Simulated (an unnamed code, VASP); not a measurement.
## Cross-check of B2O3 (Cmc2_1) between VASP and the unnamed code

One calculation is typed for both programs; each brings its own data sets. How far apart do they land? The cell is taken from a series of runs on this material, whose earlier steps may have relaxed, scaled, displaced or heated it; both programs get it as it stands.

Method: plane waves, with VASP 6.6.1 beside it; HSE06 form with 40 % exact exchange, in the unnamed code.

### Step 1. Starting point

Symmetry: Cmc2_1, No. 36, orthorhombic system. The conventional cell has a = 7.824 Å, b = 4.624 Å, c = 4.134 Å, α = 90.00°, β = 90.00°, γ = 90.00°. Nearest to B lie 4 O at 1.37 to 1.51 Å. Nearest to O lie 2 B at 1.37 Å. Nearest to O lie 3 B at 1.49 to 1.51 Å. Farther neighbours and most contacts between anions are not listed.

### Step 2. The unnamed code: single point, HSE06 form with 40 % exact exchange

The unnamed code runs on its PAW soft_1 files.

With cell and atoms fixed, the geometry can't cause a difference; cores, projectors, grids and the points listed under the comparison can.

Input file input.yaml:

```yaml
crystal:
  lattice:
    - [3.91218343, -2.311757205, 0.0]
    - [3.91218343, 2.311757205, 0.0]
    - [0.0, 0.0, 4.133926875]
  atoms:
    - { symbol: B, position: [0.009604398025306, 0.3224748617178, 0.5675416579143] }
    - { symbol: B, position: [0.9903956019747, 0.6775251382822, 0.06754165791431] }
    - { symbol: B, position: [0.3224748617178, 0.009604398025306, 0.06754165791431] }
    - { symbol: B, position: [0.6775251382822, 0.9903956019747, 0.5675416579143] }
    - { symbol: O, position: [0.7643054539028, 0.2356945460972, 0.5069587572571] }
    - { symbol: O, position: [0.2356945460972, 0.7643054539028, 0.006958757257141] }
    - { symbol: O, position: [0.9156720153875, 0.658601844111, 0.4152804634571] }
    - { symbol: O, position: [0.08432798461254, 0.341398155889, 0.9152804634571] }
    - { symbol: O, position: [0.658601844111, 0.9156720153875, 0.9152804634571] }
    - { symbol: O, position: [0.341398155889, 0.08432798461254, 0.4152804634571] }
basis:
  ecutwfc: 420.0
  ecutrho_ratio: 4
  xc_grid: 2
  fft_grid_basis: typed
  precision: f64
kpoints:
  mp_grid: { grid: [2, 2, 2] }
  band_path: { path: [VBM, CBM], npoints: 1 }
hamiltonian:
  xc: { preset: hse06, exx: 0.4 }
  pseudopotentials:
    kind: paw
    paw: { folder: soft_1, B: "soft_1/B.paw", O: "soft_1/O.paw" }
scf:
  max_iter: 80
  occupations: { method: fixed }
output:
  forces: true
checkpoint:
  write: "../host.hyb.run"
  compress: false
  write_wavefunctions: true
  write_every: 100000
```

The run is started by

```sh
$ dft run input.yaml --threads 8 --pin off --max-ram 17899MiB --backend cpu --events-out ev --progress --plain --runs-dir out
```

Numbers of over 12 decimals in the logs are rounded to 6 here.

Output:

```text
exact exchange: scf.exx.singularity resolves to wigner_seitz, which cuts the screened interaction at the faces of the exchange supercell's Wigner-Seitz cell, so that each pair interacts once, at the shortest of its separations (the periodic images that this leaves out come, for a point-like exchange hole, to about 0.050 eV on a filled level). The cut falls within the interaction's reach, and what an exchange supercel [...]
Engine: dft, aarch64-unknown-linux-gnu
Pseudopotentials: kind: paw
Pseudopotential: B, paw, valence charge 3, recommended cutoff 420 eV (normal), soft_1/B.paw
Pseudopotential: O, paw, valence charge 6, recommended cutoff 420 eV (normal), soft_1/O.paw
Functional definition: unnamed
  parameter a_1 = 0.4
  parameter omega_1 = 0.207870/angstrom
  exchange = pbe_x + (-a_1)*pbe_x_sr(omega_1) + a_1*exact_x_sr(omega_1)
  correlation = pbe_c
davidson cushion auto → on  (no smearing: the cushion is to keep the highest requested band from converging to the state above it; pin scf.eigensolver.cushion to override)
Crystal: 10 atoms, lattice volume = 74.775 Å³
Basis set: ecut = 420 eV, 1467 PW (Γ), exchange–correlation on 64×64×60 points (8 copies of the dense FFT grid, shifted against one another)
Bands: 34, of which v1, the nominal top of the filled ones, is band 24 counted from 1 (23 counted from 0)
Symmetry: 4 space group operations
Space group: Cmc21 (ITA 36), of the structure as read, at distance tolerance 4.2e-5 Å
k-points: 6 of 8
Non-local potential: B, projectors of the file, l = 0: 2, l = 1: 2, l = 2: 1
Non-local potential: O, projectors of the file, l = 0: 2, l = 1: 2, l = 2: 1
PAW form: soft (Blöchl's): semilocal exchange-correlation on the pseudo side does not see the compensation charge
PAW frozen core: B, regenerated for the run's functional, and the local potential with it (the file was generated under x = pbe(κ = 0.804, μ = 0.219515), c = pbe(β = 0.066725))
PAW frozen core: O, regenerated for the run's functional, and the local potential with it (the file was generated under x = pbe(κ = 0.804, μ = 0.219515), c = pbe(β = 0.066725))
PAW one-centre angular grid: B, 110 points (default); XC on 64 Gauss nodes
PAW one-centre angular grid: O, 110 points (default); XC on 96 Gauss nodes
Initial density: superposition of atomic densities (chi_scale 0.1, normalization cell, long waves kept (reshape's long-wave potential 0.02 eV rms))
Initial wavefunctions: pseudopotential atomic-orbital guess
Functional: x = pbe(κ = 0.804, μ = 0.219515), c = pbe(β = 0.066725), warm-up for x = pbe(κ = 0.804, μ = 0.219515) + 0.4 (exact − pbe) at short range (hse, ω = 0.207870 Å⁻¹), c = pbe(β = 0.066725)
SCF iter   1: F=—  HF=-4039.828044 eV  |F-HF|=—  |Δ(HF+E_count)|=         —  Δρ=1.40e-1  dr2=1.11e1  ethr=1.00e-1  ⟨swp⟩=4.5  Hψ=739  notcnv=0
preconditioner: auto → none  [insulator: Δε(μ)=9.804 eV  Ē_g=20.358 eV  n_scr=20 (ndim 8)  ℏωp=29.8 eV  f_vac=0.011]
SCF iter   2: F=—  HF=-4036.967650 eV  |F-HF|=—  |Δ(HF+E_count)|=    2.86e0  Δρ=6.08e-2  dr2=1.16e0  ethr=2.32e-2  ⟨swp⟩=3.0  Hψ=547  notcnv=0
SCF iter   3: F=—  HF=-4036.773283 eV  |F-HF|=—  |Δ(HF+E_count)|=   1.94e-1  Δρ=2.25e-2  dr2=1.79e-1  ethr=2.41e-3  ⟨swp⟩=3.2  Hψ=528  notcnv=0  defer=1
SCF iter   4: F=—  HF=-4036.812337 eV  |F-HF|=—  |Δ(HF+E_count)|=   3.91e-2  Δρ=1.14e-2  dr2=6.71e-2  ethr=3.73e-4  ⟨swp⟩=3.2  Hψ=538  notcnv=0
iter 5 solved again at ethr=3.58e-6 eV; its pass at ethr=1.40e-4 eV (dr2=1.72e-3 eV) is discarded
SCF iter   5: F=-4036.800590 eV  HF=-4036.800587 eV  |F-HF|=3.10e-6  |Δ(HF+E_count)|=   1.18e-2  Δρ=1.90e-3  dr2=1.59e-3  ethr=3.58e-6  ⟨swp⟩=4.0  Hψ=1077  notcnv=0
SCF 1 stopped early in 5 iterations: F = -4036.800590 eV  dr2 = 1.59e-3
  greatest PAW one-centre occupation: 0.860 electrons in one spin orbital (limit 2), on the O atom at site 5 (counted from 0), in its partial waves of l = 0
Initial density: handed on by an earlier stage of this run
Initial wavefunctions: those handed on with the density
Functional: x = pbe(κ = 0.804, μ = 0.219515) + 0.4 (exact − pbe) at short range (hse, ω = 0.207870 Å⁻¹), c = pbe(β = 0.066725)
Exchange kernel: α = 0.4000, screened, ω = 0.2079 Å⁻¹, Wigner–Seitz truncation, v(0) = 816.8328 eV·Å³, q-mesh 2×2×2, nearest image of the exchange supercell L = 8.27 Å, pair-density grid 24×24×24, without the augmentation charges, whose exchange is taken in its separable form by FFT convolution over the k-point mesh (sized by the pseudopotential files, 27×27×30 at the most), smooth part of the exact exchange by density-matrix convolution
Frozen-core exchange: fock
SCF iter   1: F=—  HF=-4037.041223 eV  |F-HF|=—  |Δ(HF+E_count)|=         —  Δρ=1.62e-2  dr2=1.18e-1  ethr=3.31e-5  ⟨swp⟩=6.8  Hψ=974  notcnv=0
preconditioner: auto → none  [insulator: Δε(μ)=11.799 eV  Ē_g=24.095 eV  n_scr=20 (ndim 8)  ℏωp=29.8 eV  f_vac=0.057]
SCF iter   2: F=—  HF=-4036.994328 eV  |F-HF|=—  |Δ(HF+E_count)|=   4.69e-2  Δρ=7.07e-3  dr2=2.02e-2  ethr=3.31e-5  ⟨swp⟩=3.7  Hψ=639  notcnv=0
SCF iter   3: F=—  HF=-4037.041849 eV  |F-HF|=—  |Δ(HF+E_count)|=   4.75e-2  Δρ=1.85e-3  dr2=2.08e-3  ethr=2.84e-5  ⟨swp⟩=4.0  Hψ=623  notcnv=0
SCF iter   4: F=—  HF=-4037.041088 eV  |F-HF|=—  |Δ(HF+E_count)|=   7.61e-4  Δρ=1.15e-4  dr2=1.05e-4  ethr=3.61e-6  ⟨swp⟩=3.0  Hψ=542  notcnv=0
SCF iter   5: F=—  HF=-4037.041883 eV  |F-HF|=—  |Δ(HF+E_count)|=   7.95e-4  Δρ=2.85e-4  dr2=4.54e-5  ethr=1.15e-8  ⟨swp⟩=6.5  Hψ=931  notcnv=0  defer=2
SCF iter   6: F=-4037.041865 eV  HF=-4037.041868 eV  |F-HF|=3.30e-6  |Δ(HF+E_count)|=   1.54e-5  Δρ=2.65e-5  dr2=2.94e-6  ethr=1.15e-8  ⟨swp⟩=4.0  Hψ=727  notcnv=0
SCF 2 stopped early in 6 iterations: F = -4037.041865 eV  dr2 = 2.94e-6
  Residual-converged pass: ⟨swp⟩=3.0  Hψ=476  notcnv=0  max |occ|·‖R‖ = 6.1e-6 eV (tolerance 6.7e-6 eV)  dr2=2.94e-6  dr2_onsite=1.66e-8  max |Δocc| = 0.0e0
  greatest PAW one-centre occupation: 0.866 electrons in one spin orbital (limit 2), on the O atom at site 5 (counted from 0), in its partial waves of l = 0
hybrid outer 1: dexx = +6.342e-2 eV, tail = 1.81e-4 eV
Exchange kernel: α = 0.4000, screened, ω = 0.2079 Å⁻¹, Wigner–Seitz truncation, v(0) = 816.8328 eV·Å³, q-mesh 2×2×2, nearest image of the exchange supercell L = 8.27 Å, pair-density grid 24×24×24, without the augmentation charges, whose exchange is taken in its separable form by FFT convolution over the k-point mesh (sized by the pseudopotential files, 27×27×30 at the most), smooth part of the exact exchange by density-matrix convolution
Frozen-core exchange: fock
SCF iter   1: F=—  HF=-4037.043085 eV  |F-HF|=—  |Δ(HF+E_count)|=         —  Δρ=1.34e-4  dr2=5.60e-6  ethr=1.88e-6  ⟨swp⟩=4.3  Hψ=518  notcnv=0
preconditioner: auto → none  [insulator: Δε(μ)=11.864 eV  Ē_g=24.067 eV  n_scr=20 (ndim 8)  ℏωp=29.8 eV  f_vac=0.067]
SCF iter   2: F=—  HF=-4037.043090 eV  |F-HF|=—  |Δ(HF+E_count)|=   4.75e-6  Δρ=7.03e-5  dr2=2.15e-6  ethr=1.06e-8  ⟨swp⟩=5.5  Hψ=778  notcnv=0  defer=4
SCF iter   3: F=—  HF=-4037.043090 eV  |F-HF|=—  |Δ(HF+E_count)|=   5.50e-7  Δρ=1.67e-5  dr2=8.52e-8  ethr=4.12e-9  ⟨swp⟩=3.0  Hψ=497  notcnv=0
SCF iter   4: F=—  HF=-4037.043090 eV  |F-HF|=—  |Δ(HF+E_count)|=   3.18e-7  Δρ=9.99e-6  dr2=5.17e-8  ethr=1.34e-10  ⟨swp⟩=5.7  Hψ=743  notcnv=0  defer=5
SCF iter   5: F=-4037.043090 eV  HF=-4037.043090 eV  |F-HF|=5.26e-10  |Δ(HF+E_count)|=   1.91e-8  Δρ=1.03e-6  dr2=1.73e-9  ethr=1.06e-10  ⟨swp⟩=3.0  Hψ=523  notcnv=0
SCF 3 converged in 5 iterations: F = -4037.043090 eV  dr2 = 1.73e-9
  Residual-converged pass: ⟨swp⟩=3.0  Hψ=505  notcnv=0  max |occ|·‖R‖ = 9.1e-7 eV (tolerance 9.9e-7 eV)  dr2=1.66e-9  dr2_onsite=3.09e-11  max |Δocc| = 0.0e0
  greatest PAW one-centre occupation: 0.867 electrons in one spin orbital (limit 2), on the O atom at site 5 (counted from 0), in its partial waves of l = 0
hybrid outer 2: dexx = +3.797e-6 eV, tail = 1.23e-7 eV, Δε = 3.50e-3 eV (about 1.02e-4 eV left of the loop's levels), ΔF = 2.95e-3 eV/Å (tail 8.99e-4)
NSCF: frozen V_eff on 52 k-points
NSCF: frozen V_eff on 52 k-points
[...]
hybrid SCF converged: 2 outer / 11 inner (+5 warm-up), last move |dexx| = 3.80e-6 eV, tail = 1.23e-7 eV
Stability not checked: this state was not tested for a lower state beside it, because the functional holds exact exchange (a hybrid, or Hartree-Fock), whose exchange loop this test does not read (fock_operator; see scf.lower_state_search)
Free energy (F): -4037.043091 eV
Frozen-core exchange: fock
Harris-Foulkes:  -4037.043091 eV  (|F-HF|=5.26e-10)
Internal energy: -4037.043091 eV  (E = F + TS)
E sigma→0 (E₀):  -4037.043091 eV
Fermi energy:    3.557643 eV
--- Per-component energies (eV) ---
  E_band       = -259.227177
  E_kinetic    = 1236.601606
  E_local      = -2440.261710  (includes V_loc(G=0)·N_el)
  E_nonlocal   = 336.519993
  E_hartree    = 870.024694
  E_xc         = -385.139685
  E_vxc        = -474.589624  (∫ρ·V_xc dr)
  E_exx        = -226.569029  (= α·E_x^exact, valence–valence)
  E_paw        = -1245.802755  (= ΣΔE_a)
  E_vpaw       = -204.411248  (= ΣTr[D̂ρ^β])
  E_aug_tail   = 0.004854  (compensation charges beyond the density's cutoff)
  E_ewald      = -2182.084932
  E_core_change = -0.336129  (= ΣΔE_core)
  E_smearing   = -0.000000  (= −TS)
  E_closure    = 0.000003  (closes the sum)
  Σ components = -4037.043091   (vs F -4037.043091, Δ=-4.55e-13)
--- Forces (eV/Å), atoms counted from 1 ---
  atom   1  B      0.00020772     0.00004058     0.00023511
  atom   2  B     -0.00020772    -0.00004058     0.00023511
  atom   3  B      0.00020772    -0.00004058     0.00023511
  atom   4  B     -0.00020772     0.00004058     0.00023511
  atom   5  O      0.00000000    -0.00013920    -0.00023839
  atom   6  O      0.00000000     0.00013920    -0.00023839
  atom   7  O      0.00003875    -0.00035732    -0.00016590
  atom   8  O     -0.00003875     0.00035732    -0.00016590
  atom   9  O      0.00003875     0.00035732    -0.00016590
  atom  10  O     -0.00003875    -0.00035732    -0.00016590
  max |Σ_I F_I| component: 2.00e-4 eV/Å
--- Band table (eV; the first three rows and the last of 6) ---
  k-point 0: bands = [... 20 lower, 2.2002, 3.0274, 3.4337, 3.4349, 15.4216, 16.4068, 16.9463, 17.8453, ... 2 higher]
  k-point 1: bands = [... 20 lower, 2.8481, 2.8481, 3.5576, 3.5576, 16.0777, 16.0777, 17.8890, 17.8890, ... 2 higher]
  k-point 2: bands = [... 20 lower, 2.1692, 2.8914, 3.2063, 3.3112, 16.8241, 16.8464, 17.1042, 17.6825, ... 2 higher]
  k-point 5: bands = [... 20 lower, 2.1630, 2.1630, 3.1013, 3.1013, 16.6156, 16.6156, 16.8136, 16.8136, ... 2 higher]
  guard bands above this table: 4 of the run's 34 bands. The solve was not asked for them (output.publish_guard_bands: true or output.eigenvalues: true publishes all)
```

Wall time 2.3 min (8 threads of Arm Neoverse V2, shared host); peak memory 0.57 GiB.

(Continued in part 2 of 2.)

[Lines on the potential files, build, host, timing and source positions are cut from VASP's logs without a mark.]

[Logs are printed without paths, hosts, clocks, repeated set-up lines and the standing remarks that a program may print on its own settings, such as how far it seeks lower states.]

[Hosts, paths, dates, database ids (printed as entryN), source tags and the programs' standing remarks are cut or masked in the printed files.]

[VASP runs that did not converge can be left out without a line of their own.]
